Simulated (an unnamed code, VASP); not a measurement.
This is a calculation of InCo2N2 for the unnamed code.

The input input.yaml:

```yaml
crystal:
  lattice:
    - [2.744012366, -1.5910130718, 0.0]
    - [2.744012366, 1.5910130718, 0.0]
    - [-1.9651980492, 0.0, 7.5946439792]
  atoms:
    - { symbol: In, position: [0.5, 0.5, 0.5] }
    - { symbol: Co, position: [0.627339, 0.627339, 0.891895], spin: 2.0 }
    - { symbol: Co, position: [0.372661, 0.372661, 0.108105], spin: 2.0 }
    - { symbol: "N", position: [0.722616, 0.722616, 0.155007] }
    - { symbol: "N", position: [0.277384, 0.277384, 0.844993] }
hamiltonian:
  xc: pbe
  pseudopotentials: { kind: paw }
magnetization:
  spin_polarized: true
kpoints:
  mp_grid: { grid: [10, 10, 4] }
scf:
  occupations: { method: fermi_dirac, width: 0.05 }
output:
  forces: true
  stress: true
  eigenvalues: true
```

Potentials or basis: unnamed-code PAW.

Launch:

```sh
$ dft run input.yaml --threads 2 --pin off --max-ram 5120MiB --backend cpu --events-out ev --progress --plain --runs-dir out
```

Task: Translate it to VASP 6.6.1. Potentials there: VASP PAW PBE potentials, release 64 (In_d, Co, N).

Result: As run (the cutoff follows the program's own potentials):

Contents of INCAR:

```
SYSTEM = InCo2N2
PREC     = Accurate       ! precision mode
ENCUT    = 520            ! plane-wave cutoff, eV
EDIFF    = 1E-7           ! SCF threshold, eV
ISMEAR   = -1             ! smearing method
SIGMA    = 0.05           ! smearing width, eV
LREAL    = .False.        ! projectors in reciprocal space
LASPH    = .True.         ! aspherical terms in the spheres
NELM     = 100            ! most SCF steps
ALGO     = Normal         ! electronic algorithm
ISIF     = 2              ! what is computed and relaxed
LWAVE    = .False.        ! write WAVECAR
LCHARG   = .False.        ! write CHGCAR
ISPIN    = 2              ! spin polarisation
MAGMOM   = 0 2 2 0 0      ! initial moments
LORBIT   = 11             ! projections on sites
LMAXMIX  = 4              ! l up to which the mixer works
GGA      = PE             ! functional
NBANDS   = 32             ! bands
```

The input KPOINTS:

```
regular mesh
0
Gamma
  10 10 4
  0 0 0
```

The input POSCAR:

```
InCo2N2
1.0
    2.7440123660     -1.5910130718      0.0000000000
    2.7440123660      1.5910130718      0.0000000000
   -1.9651980492      0.0000000000      7.5946439792
In Co N
1 2 2
Direct
    0.5000000000      0.5000000000      0.5000000000
    0.6273390000      0.6273390000      0.8918950000
    0.3726610000      0.3726610000      0.1081050000
    0.7226160000      0.7226160000      0.1550070000
    0.2773840000      0.2773840000      0.8449930000
```

Potentials or basis: VASP PAW PBE potentials, release 64 (In_d, Co, N).

Run with:

```console
$ cat potpaw_PBE.64/In_d/POTCAR potpaw_PBE.64/Co/POTCAR potpaw_PBE.64/N/POTCAR > POTCAR
$ mpirun -np 1 vasp_std > vasp.out
```

Both were run:

|  | VASP | unnamed code | unnamed code less VASP |
| --- | --- | --- | --- |
| gap on the k mesh at the Fermi level (eV) | none | none | - |
| pressure (GPa) | -3.1 | -3.1 | 0.00 |
| largest component of the traceless stress (GPa) | 0.67 | 0.81 | +0.143 |
| rms of the force components (eV/Å) | 0.106 | 0.115 | +0.0088 |
| net moment per atom (μB) | 0.09 | 0.09 | +0.002 |
| size of the moment on the site where the two differ most (μB) | 0.18 | 0.18 | -0.005 |

Site moments also hang on the region over which each program counts them. Atom by atom the forces differ by 0.011 eV/Å (rms over components). A gap of «none» marks a metal or a gap that the smearing closes. With one functional, cell and mesh, what is left measures potentials, basis and numerics. The two sets of potentials don't hold the same shells in valence.

Caveats: the pressure holds a Pulay correction of +0.4 GPa for the finite cutoff (unnamed code).

Run times:

- unnamed code: 49 s of wall time on 2 threads of an Intel Xeon at 2.5 GHz (Skylake/Cascade Lake), started by `dft run input.yaml --threads 2 --pin off --max-ram 5120MiB --backend cpu --events-out ev --progress --plain --runs-dir out`.

Each time is that of a single run on a shared host, so it is rough. A time includes anything else that the run computed. The unnamed code was a development build. These times show the scale of the cost.
